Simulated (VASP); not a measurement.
# CdIn (P-6m2) in VASP: notebook, part 2 of 7

VASP 6.6.1. The steps go on from the part before.

### 9 Equation of state, PBEsol, 25.38 Å³/atom

Contents of INCAR:

```
  PREC = Accurate
  ENCUT = 350
  EDIFF = 1E-6
  ISMEAR = -1
  SIGMA = 0.2
  LREAL = False
  LASPH = True
  NELM = 100
  ALGO = Normal
  ISIF = 2
  LWAVE = False
  LCHARG = False
  GGA = PS
  ADDGRID = False
```

Contents of KPOINTS:

```
regular mesh
0
Gamma
  4 4 2
```

Contents of POSCAR:

```
CdIn
1.0
    3.1712070574      0.0000000000      0.0000000000
   -1.5856035288      2.7463458724      0.0000000000
    0.0000000000      0.0000000000      5.8289986964
In Cd
1 1
Direct
    0.6666666667      0.3333333333      0.0000000000
    0.0000000000      0.0000000000      0.5000000000
```

Potentials or basis: VASP PAW PBE potentials, release 64 (In, Cd).

Started as:

```
$ cat potpaw_PBE.64/In/POTCAR potpaw_PBE.64/Cd/POTCAR > POTCAR
$ mpirun -np 1 vasp_std > vasp.out
```

It took 3.7 s on 1 thread of Intel Xeon Platinum 8488C (Sapphire Rapids), shared host; peak memory 0.14 GiB.

The run converged, but some of its settings lie outside the range that counts as converged, so its numbers aren't taken as properties of the crystal.

Results:

| Property | Result |
| --- | --- |
| Free energy | -4.1467 eV |
| Pressure | -2.0 GPa |
| Band gap on the k mesh | none (metal or under the smearing width) |

Caveat: the k mesh is coarse (spacing up to 0.57 Å⁻¹), so the values aren't converged; the PAW data sets were made with another functional, which shifts forces and pressure a little.

### 10 Equation of state, PBEsol, 23.90 Å³/atom

INCAR: that of step 9 with these lines changed.

```diff
@@ -1,3 +1,3 @@
   PREC = Accurate
-  ENCUT = 350
+  ENCUT = 400
   EDIFF = 1E-6
```

KPOINTS is that of step 9.

Contents of POSCAR:

```
CdIn
1.0
    3.1083942900      0.0000000000      0.0000000000
   -1.5541971450      2.6919484201      0.0000000000
    0.0000000000      0.0000000000      5.7135424890
In Cd
1 1
Direct
    0.6666666667      0.3333333333      0.0000000000
    0.0000000000      0.0000000000      0.5000000000
```

Started as:

```
$ cat potpaw_PBE.64/In/POTCAR potpaw_PBE.64/Cd/POTCAR > POTCAR
$ mpirun -np 1 vasp_std > vasp.out
```

It took 3.9 s on 1 thread of Intel Xeon Platinum 8488C (Sapphire Rapids), shared host; peak memory 0.14 GiB.

The run converged, but some of its settings lie outside the range that counts as converged, so its numbers aren't taken as properties of the crystal.

Results:

| Property | Result |
| --- | --- |
| Free energy | -4.1543 eV |
| Pressure | 0.4 GPa |
| Band gap on the k mesh | none (metal or under the smearing width) |

Caveat: the k mesh is coarse (spacing up to 0.58 Å⁻¹), so the values aren't converged; the PAW data sets were made with another functional, which shifts forces and pressure a little.

### 11 Equation of state, PBEsol, 25.38 Å³/atom

INCAR is that of step 10.

KPOINTS is that of step 10.

Contents of POSCAR:

```
CdIn
1.0
    3.1712070574      0.0000000000      0.0000000000
   -1.5856035288      2.7463458724      0.0000000000
    0.0000000000      0.0000000000      5.8289986964
In Cd
1 1
Direct
    0.6666666667      0.3333333333      0.0000000000
    0.0000000000      0.0000000000      0.5000000000
```

Started as:

```
$ cat potpaw_PBE.64/In/POTCAR potpaw_PBE.64/Cd/POTCAR > POTCAR
$ mpirun -np 1 vasp_std > vasp.out
```

It took 4.1 s on 1 thread of Intel Xeon Platinum 8488C (Sapphire Rapids), shared host; peak memory 0.16 GiB.

The run converged, but some of its settings lie outside the range that counts as converged, so its numbers aren't taken as properties of the crystal.

Results:

| Item | Value |
| --- | --- |
| Free energy | -4.1449 eV |
| Pressure | -2.0 GPa |
| Band gap on the k mesh | none (metal or under the smearing width) |

Caveat: the k mesh is coarse (spacing up to 0.57 Å⁻¹), so the values aren't converged; the PAW data sets were made with another functional, which shifts forces and pressure a little.

### 12 Equation of state, PBEsol, 23.90 Å³/atom

INCAR: that of step 11 with these lines changed.

```diff
@@ -1,3 +1,3 @@
   PREC = Accurate
-  ENCUT = 400
+  ENCUT = 500
   EDIFF = 1E-6
```

KPOINTS is that of step 11.

Contents of POSCAR:

```
CdIn
1.0
    3.1083942900      0.0000000000      0.0000000000
   -1.5541971450      2.6919484201      0.0000000000
    0.0000000000      0.0000000000      5.7135424890
In Cd
1 1
Direct
    0.6666666667      0.3333333333      0.0000000000
    0.0000000000      0.0000000000      0.5000000000
```

Potentials or basis: VASP PAW PBE potentials, release 64 (In, Cd).

Started as:

```
$ cat potpaw_PBE.64/In/POTCAR potpaw_PBE.64/Cd/POTCAR > POTCAR
$ mpirun -np 1 vasp_std > vasp.out
```

Wall time 4.4 s (1 thread of Intel Xeon Platinum 8488C (Sapphire Rapids), shared host); peak memory 0.16 GiB.

These settings aren't checked as converged: the numbers below hold their error.

Results:

| Quantity | Value |
| --- | --- |
| Free energy | -4.1541 eV |
| Pressure | 0.8 GPa |
| Band gap on the k mesh | none (metal or under the smearing width) |

Caveat: the k mesh is coarse (spacing up to 0.58 Å⁻¹), so the values aren't converged; the PAW data sets were made with another functional, which shifts forces and pressure a little.

### 13 Equation of state, PBEsol, 25.38 Å³/atom

INCAR is that of step 12.

KPOINTS is that of step 12.

Contents of POSCAR:

```
CdIn
1.0
    3.1712070574      0.0000000000      0.0000000000
   -1.5856035288      2.7463458724      0.0000000000
    0.0000000000      0.0000000000      5.8289986964
In Cd
1 1
Direct
    0.6666666667      0.3333333333      0.0000000000
    0.0000000000      0.0000000000      0.5000000000
```

Started as:

```
$ cat potpaw_PBE.64/In/POTCAR potpaw_PBE.64/Cd/POTCAR > POTCAR
$ mpirun -np 1 vasp_std > vasp.out
```

It took 4.7 s on 1 thread of Intel Xeon Platinum 8488C (Sapphire Rapids), shared host; peak memory 0.17 GiB.

The run converged, but some of its settings lie outside the range that counts as converged, so its numbers aren't taken as properties of the crystal.

Results:

- Free energy: -4.1451 eV
- Pressure: -1.6 GPa
- Band gap on the k mesh: none (metal or under the smearing width)

Caveat: the k mesh is coarse (spacing up to 0.57 Å⁻¹), so the values aren't converged; the PAW data sets were made with another functional, which shifts forces and pressure a little.

### 14 Equation of state, PBEsol, 23.90 Å³/atom

INCAR: that of step 13 with these lines changed.

```diff
@@ -1,3 +1,3 @@
   PREC = Accurate
-  ENCUT = 500
+  ENCUT = 600
   EDIFF = 1E-6
```

KPOINTS is that of step 13.

Contents of POSCAR:

```
CdIn
1.0
    3.1083942900      0.0000000000      0.0000000000
   -1.5541971450      2.6919484201      0.0000000000
    0.0000000000      0.0000000000      5.7135424890
In Cd
1 1
Direct
    0.6666666667      0.3333333333      0.0000000000
    0.0000000000      0.0000000000      0.5000000000
```

Started as:

```
$ cat potpaw_PBE.64/In/POTCAR potpaw_PBE.64/Cd/POTCAR > POTCAR
$ mpirun -np 1 vasp_std > vasp.out
```

It took 5.9 s on 1 thread of Intel Xeon Platinum 8488C (Sapphire Rapids), shared host; peak memory 0.19 GiB.

These settings aren't checked as converged: the numbers below hold their error.

Results:

```yaml
Free_energy: -4.1540 eV
Pressure: 0.8 GPa
Band_gap_on_the_k_mesh: none (metal or under the smearing width)
```

Caveat: the k mesh is coarse (spacing up to 0.58 Å⁻¹), so the values aren't converged; the PAW data sets were made with another functional, which shifts forces and pressure a little.

### 15 Equation of state, PBEsol, 25.38 Å³/atom

INCAR is that of step 14.

KPOINTS is that of step 14.

Contents of POSCAR:

```
CdIn
1.0
    3.1712070574      0.0000000000      0.0000000000
   -1.5856035288      2.7463458724      0.0000000000
    0.0000000000      0.0000000000      5.8289986964
In Cd
1 1
Direct
    0.6666666667      0.3333333333      0.0000000000
    0.0000000000      0.0000000000      0.5000000000
```

Potentials or basis: VASP PAW PBE potentials, release 64 (In, Cd).

Started as:

```
$ cat potpaw_PBE.64/In/POTCAR potpaw_PBE.64/Cd/POTCAR > POTCAR
$ mpirun -np 1 vasp_std > vasp.out
```

Wall time 5.9 s (1 thread of Intel Xeon Platinum 8488C (Sapphire Rapids), shared host); peak memory 0.19 GiB.

The run converged, but some of its settings lie outside the range that counts as converged, so its numbers aren't taken as properties of the crystal.

What came out:

```
Free energy            : -4.1450 eV
Pressure               : -1.7 GPa
Band gap on the k mesh : none (metal or under the smearing width)
```

Caveat: the k mesh is coarse (spacing up to 0.57 Å⁻¹), so the values aren't converged; the PAW data sets were made with another functional, which shifts forces and pressure a little.

### 16 Equation of state, PBEsol, 23.90 Å³/atom

INCAR: that of step 15 with these lines changed.

```diff
@@ -1,3 +1,3 @@
   PREC = Accurate
-  ENCUT = 600
+  ENCUT = 250
   EDIFF = 1E-6
```

Contents of KPOINTS:

```
regular mesh
0
Gamma
  7 7 4
```

Contents of POSCAR:

```
CdIn
1.0
    3.1083942900      0.0000000000      0.0000000000
   -1.5541971450      2.6919484201      0.0000000000
    0.0000000000      0.0000000000      5.7135424890
In Cd
1 1
Direct
    0.6666666667      0.3333333333      0.0000000000
    0.0000000000      0.0000000000      0.5000000000
```

Started as:

```
$ cat potpaw_PBE.64/In/POTCAR potpaw_PBE.64/Cd/POTCAR > POTCAR
$ mpirun -np 1 vasp_std > vasp.out
```

It took 4 s on 1 thread of Intel Xeon Platinum 8488C (Sapphire Rapids), shared host; peak memory 0.12 GiB.

The run converged, but a check on its numbers failed (symmetry, net force, bounds or a known fault of this set-up), so they aren't taken as properties of the crystal.

Caveat: the cutoff lies under the usual one of these potentials, so the numbers hold a large basis-set error; the PAW data sets were made with another functional, which shifts forces and pressure a little.

### 17 Equation of state, PBEsol, 25.38 Å³/atom

INCAR is that of step 16.

KPOINTS is that of step 16.

Contents of POSCAR:

```
CdIn
1.0
    3.1712070574      0.0000000000      0.0000000000
   -1.5856035288      2.7463458724      0.0000000000
    0.0000000000      0.0000000000      5.8289986964
In Cd
1 1
Direct
    0.6666666667      0.3333333333      0.0000000000
    0.0000000000      0.0000000000      0.5000000000
```

Started as:

```
$ cat potpaw_PBE.64/In/POTCAR potpaw_PBE.64/Cd/POTCAR > POTCAR
$ mpirun -np 1 vasp_std > vasp.out
```

It took 4 s on 1 thread of Intel Xeon Platinum 8488C (Sapphire Rapids), shared host; peak memory 0.12 GiB.

The run converged, but a check on its numbers failed (symmetry, net force, bounds or a known fault of this set-up), so they aren't taken as properties of the crystal.

Caveat: the cutoff lies under the usual one of these potentials, so the numbers hold a large basis-set error; the PAW data sets were made with another functional, which shifts forces and pressure a little.

### 18 Equation of state, PBEsol, 23.90 Å³/atom

INCAR: that of step 17 with these lines changed.

```diff
@@ -1,3 +1,3 @@
   PREC = Accurate
-  ENCUT = 250
+  ENCUT = 300
   EDIFF = 1E-6
```

KPOINTS is that of step 17.

Contents of POSCAR:

```
CdIn
1.0
    3.1083942900      0.0000000000      0.0000000000
   -1.5541971450      2.6919484201      0.0000000000
    0.0000000000      0.0000000000      5.7135424890
In Cd
1 1
Direct
    0.6666666667      0.3333333333      0.0000000000
    0.0000000000      0.0000000000      0.5000000000
```

Potentials or basis: VASP PAW PBE potentials, release 64 (In, Cd).

Started as:

```
$ cat potpaw_PBE.64/In/POTCAR potpaw_PBE.64/Cd/POTCAR > POTCAR
$ mpirun -np 1 vasp_std > vasp.out
```

Wall time 5 s (1 thread of Intel Xeon Platinum 8488C (Sapphire Rapids), shared host); peak memory 0.13 GiB.

These settings aren't checked as converged: the numbers below hold their error.

What came out:

| Quantity | Value |
| --- | --- |
| Free energy | -4.0490 eV |
| Band gap on the k mesh | none (metal or under the smearing width) |

Caveat: the cutoff is under 1.25 times the usual one of these potentials, so pressure, stress and relaxed cells hold a basis-set (Pulay) error; the PAW data sets were made with another functional, which shifts forces and pressure a little.

### 19 Equation of state, PBEsol, 25.38 Å³/atom

INCAR is that of step 18.

KPOINTS is that of step 18.

Contents of POSCAR:

```
CdIn
1.0
    3.1712070574      0.0000000000      0.0000000000
   -1.5856035288      2.7463458724      0.0000000000
    0.0000000000      0.0000000000      5.8289986964
In Cd
1 1
Direct
    0.6666666667      0.3333333333      0.0000000000
    0.0000000000      0.0000000000      0.5000000000
```

Started as:

```
$ cat potpaw_PBE.64/In/POTCAR potpaw_PBE.64/Cd/POTCAR > POTCAR
$ mpirun -np 1 vasp_std > vasp.out
```

Run time: 5 s. Hardware: 1 thread of Intel Xeon Platinum 8488C (Sapphire Rapids), shared host; peak memory 0.13 GiB.

These settings aren't checked as converged: the numbers below hold their error.

What came out:

| Quantity | Value |
| --- | --- |
| Free energy | -4.0390 eV |
| Band gap on the k mesh | none (metal or under the smearing width) |

Caveat: the cutoff is under 1.25 times the usual one of these potentials, so pressure, stress and relaxed cells hold a basis-set (Pulay) error; the PAW data sets were made with another functional, which shifts forces and pressure a little.

### 20 Equation of state, PBEsol, 23.90 Å³/atom

INCAR: that of step 19 with these lines changed.

```diff
@@ -1,3 +1,3 @@
   PREC = Accurate
-  ENCUT = 300
+  ENCUT = 350
   EDIFF = 1E-6
```

KPOINTS is that of step 19.

Contents of POSCAR:

```
CdIn
1.0
    3.1083942900      0.0000000000      0.0000000000
   -1.5541971450      2.6919484201      0.0000000000
    0.0000000000      0.0000000000      5.7135424890
In Cd
1 1
Direct
    0.6666666667      0.3333333333      0.0000000000
    0.0000000000      0.0000000000      0.5000000000
```

Started as:

```
$ cat potpaw_PBE.64/In/POTCAR potpaw_PBE.64/Cd/POTCAR > POTCAR
$ mpirun -np 1 vasp_std > vasp.out
```

Run time: 5.7 s. Hardware: 1 thread of Intel Xeon Platinum 8488C (Sapphire Rapids), shared host; peak memory 0.14 GiB.

These settings aren't checked as converged: the numbers below hold their error.

What came out:

- Free energy: -4.0466 eV
- Pressure: 0.4 GPa
- Band gap on the k mesh: none (metal or under the smearing width)

Caveat: the PAW data sets were made with another functional, which shifts forces and pressure a little.

### 21 Equation of state, PBEsol, 25.38 Å³/atom

INCAR is that of step 20.

KPOINTS is that of step 20.

Contents of POSCAR:

```
CdIn
1.0
    3.1712070574      0.0000000000      0.0000000000
   -1.5856035288      2.7463458724      0.0000000000
    0.0000000000      0.0000000000      5.8289986964
In Cd
1 1
Direct
    0.6666666667      0.3333333333      0.0000000000
    0.0000000000      0.0000000000      0.5000000000
```

Potentials or basis: VASP PAW PBE potentials, release 64 (In, Cd).

Started as:

```
$ cat potpaw_PBE.64/In/POTCAR potpaw_PBE.64/Cd/POTCAR > POTCAR
$ mpirun -np 1 vasp_std > vasp.out
```

Wall time 5.5 s (1 thread of Intel Xeon Platinum 8488C (Sapphire Rapids), shared host); peak memory 0.14 GiB.

The run converged, but some of its settings lie outside the range that counts as converged, so its numbers aren't taken as properties of the crystal.

Results:

```
Free energy            : -4.0365 eV
Pressure               : -2.0 GPa
Band gap on the k mesh : none (metal or under the smearing width)
```

Caveat: the PAW data sets were made with another functional, which shifts forces and pressure a little.

### 22 Equation of state, PBEsol, 23.90 Å³/atom

INCAR: that of step 21 with these lines changed.

```diff
@@ -1,3 +1,3 @@
   PREC = Accurate
-  ENCUT = 350
+  ENCUT = 400
   EDIFF = 1E-6
```

KPOINTS is that of step 21.

Contents of POSCAR:

```
CdIn
1.0
    3.1083942900      0.0000000000      0.0000000000
   -1.5541971450      2.6919484201      0.0000000000
    0.0000000000      0.0000000000      5.7135424890
In Cd
1 1
Direct
    0.6666666667      0.3333333333      0.0000000000
    0.0000000000      0.0000000000      0.5000000000
```

Started as:

```
$ cat potpaw_PBE.64/In/POTCAR potpaw_PBE.64/Cd/POTCAR > POTCAR
$ mpirun -np 1 vasp_std > vasp.out
```

Wall time 5.9 s (1 thread of Intel Xeon Platinum 8488C (Sapphire Rapids), shared host); peak memory 0.15 GiB.

These settings aren't checked as converged: the numbers below hold their error.

What came out:

* Free energy: -4.0454 eV
* Pressure: 0.4 GPa
* Band gap on the k mesh: none (metal or under the smearing width)

Caveat: the PAW data sets were made with another functional, which shifts forces and pressure a little.

### 23 Equation of state, PBEsol, 25.38 Å³/atom

INCAR is that of step 22.

KPOINTS is that of step 22.

Contents of POSCAR:

```
CdIn
1.0
    3.1712070574      0.0000000000      0.0000000000
   -1.5856035288      2.7463458724      0.0000000000
    0.0000000000      0.0000000000      5.8289986964
In Cd
1 1
Direct
    0.6666666667      0.3333333333      0.0000000000
    0.0000000000      0.0000000000      0.5000000000
```

Started as:

```
$ cat potpaw_PBE.64/In/POTCAR potpaw_PBE.64/Cd/POTCAR > POTCAR
$ mpirun -np 1 vasp_std > vasp.out
```

It took 6.4 s on 1 thread of Intel Xeon Platinum 8488C (Sapphire Rapids), shared host; peak memory 0.16 GiB.

These settings aren't checked as converged: the numbers below hold their error.

What came out:

```yaml
Free_energy: -4.0351 eV
Pressure: -2.1 GPa
Band_gap_on_the_k_mesh: none (metal or under the smearing width)
```

Caveat: the PAW data sets were made with another functional, which shifts forces and pressure a little.

### 24 Equation of state, PBEsol, 23.90 Å³/atom

INCAR: that of step 23 with these lines changed.

```diff
@@ -1,3 +1,3 @@
   PREC = Accurate
-  ENCUT = 400
+  ENCUT = 500
   EDIFF = 1E-6
```

KPOINTS is that of step 23.

Contents of POSCAR:

```
CdIn
1.0
    3.1083942900      0.0000000000      0.0000000000
   -1.5541971450      2.6919484201      0.0000000000
    0.0000000000      0.0000000000      5.7135424890
In Cd
1 1
Direct
    0.6666666667      0.3333333333      0.0000000000
    0.0000000000      0.0000000000      0.5000000000
```

Potentials or basis: VASP PAW PBE potentials, release 64 (In, Cd).

Started as:

```
$ cat potpaw_PBE.64/In/POTCAR potpaw_PBE.64/Cd/POTCAR > POTCAR
$ mpirun -np 1 vasp_std > vasp.out
```

Run time: 7.1 s. Hardware: 1 thread of Intel Xeon Platinum 8488C (Sapphire Rapids), shared host; peak memory 0.17 GiB.

These settings aren't checked as converged: the numbers below hold their error.

What came out:

```yaml
Free_energy: -4.0454 eV
Pressure: 0.8 GPa
Band_gap_on_the_k_mesh: none (metal or under the smearing width)
```

Caveat: the PAW data sets were made with another functional, which shifts forces and pressure a little.

### 25 Equation of state, PBEsol, 25.38 Å³/atom

INCAR is that of step 24.

KPOINTS is that of step 24.

Contents of POSCAR:

```
CdIn
1.0
    3.1712070574      0.0000000000      0.0000000000
   -1.5856035288      2.7463458724      0.0000000000
    0.0000000000      0.0000000000      5.8289986964
In Cd
1 1
Direct
    0.6666666667      0.3333333333      0.0000000000
    0.0000000000      0.0000000000      0.5000000000
```

Started as:

```
$ cat potpaw_PBE.64/In/POTCAR potpaw_PBE.64/Cd/POTCAR > POTCAR
$ mpirun -np 1 vasp_std > vasp.out
```

Wall time 7.3 s (1 thread of Intel Xeon Platinum 8488C (Sapphire Rapids), shared host); peak memory 0.18 GiB.

These settings aren't checked as converged: the numbers below hold their error.

What came out:

```yaml
Free_energy: -4.0353 eV
Pressure: -1.7 GPa
Band_gap_on_the_k_mesh: none (metal or under the smearing width)
```

Caveat: the PAW data sets were made with another functional, which shifts forces and pressure a little.

### 26 Equation of state, PBEsol, 23.90 Å³/atom

INCAR: that of step 25 with these lines changed.

```diff
@@ -1,3 +1,3 @@
   PREC = Accurate
-  ENCUT = 500
+  ENCUT = 600
   EDIFF = 1E-6
```

KPOINTS is that of step 25.

Contents of POSCAR:

```
CdIn
1.0
    3.1083942900      0.0000000000      0.0000000000
   -1.5541971450      2.6919484201      0.0000000000
    0.0000000000      0.0000000000      5.7135424890
In Cd
1 1
Direct
    0.6666666667      0.3333333333      0.0000000000
    0.0000000000      0.0000000000      0.5000000000
```

Started as:

```
$ cat potpaw_PBE.64/In/POTCAR potpaw_PBE.64/Cd/POTCAR > POTCAR
$ mpirun -np 1 vasp_std > vasp.out
```

Run time: 10 s. Hardware: 1 thread of Intel Xeon Platinum 8488C (Sapphire Rapids), shared host; peak memory 0.2 GiB.

The run converged, but some of its settings lie outside the range that counts as converged, so its numbers aren't taken as properties of the crystal.

Results:

| Item | Value |
| --- | --- |
| Free energy | -4.0453 eV |
| Pressure | 0.7 GPa |
| Band gap on the k mesh | none (metal or under the smearing width) |

Caveat: the PAW data sets were made with another functional, which shifts forces and pressure a little.

### 27 Equation of state, PBEsol, 25.38 Å³/atom

INCAR is that of step 26.

KPOINTS is that of step 26.

Contents of POSCAR:

```
CdIn
1.0
    3.1712070574      0.0000000000      0.0000000000
   -1.5856035288      2.7463458724      0.0000000000
    0.0000000000      0.0000000000      5.8289986964
In Cd
1 1
Direct
    0.6666666667      0.3333333333      0.0000000000
    0.0000000000      0.0000000000      0.5000000000
```

Potentials or basis: VASP PAW PBE potentials, release 64 (In, Cd).

Started as:

```
$ cat potpaw_PBE.64/In/POTCAR potpaw_PBE.64/Cd/POTCAR > POTCAR
$ mpirun -np 1 vasp_std > vasp.out
```

Wall time 10 s (1 thread of Intel Xeon Platinum 8488C (Sapphire Rapids), shared host); peak memory 0.2 GiB.

The run converged, but some of its settings lie outside the range that counts as converged, so its numbers aren't taken as properties of the crystal.

Results:

| Quantity | Value |
| --- | --- |
| Free energy | -4.0352 eV |
| Pressure | -1.7 GPa |
| Band gap on the k mesh | none (metal or under the smearing width) |

Caveat: the PAW data sets were made with another functional, which shifts forces and pressure a little.

[end of part 2 of 7]
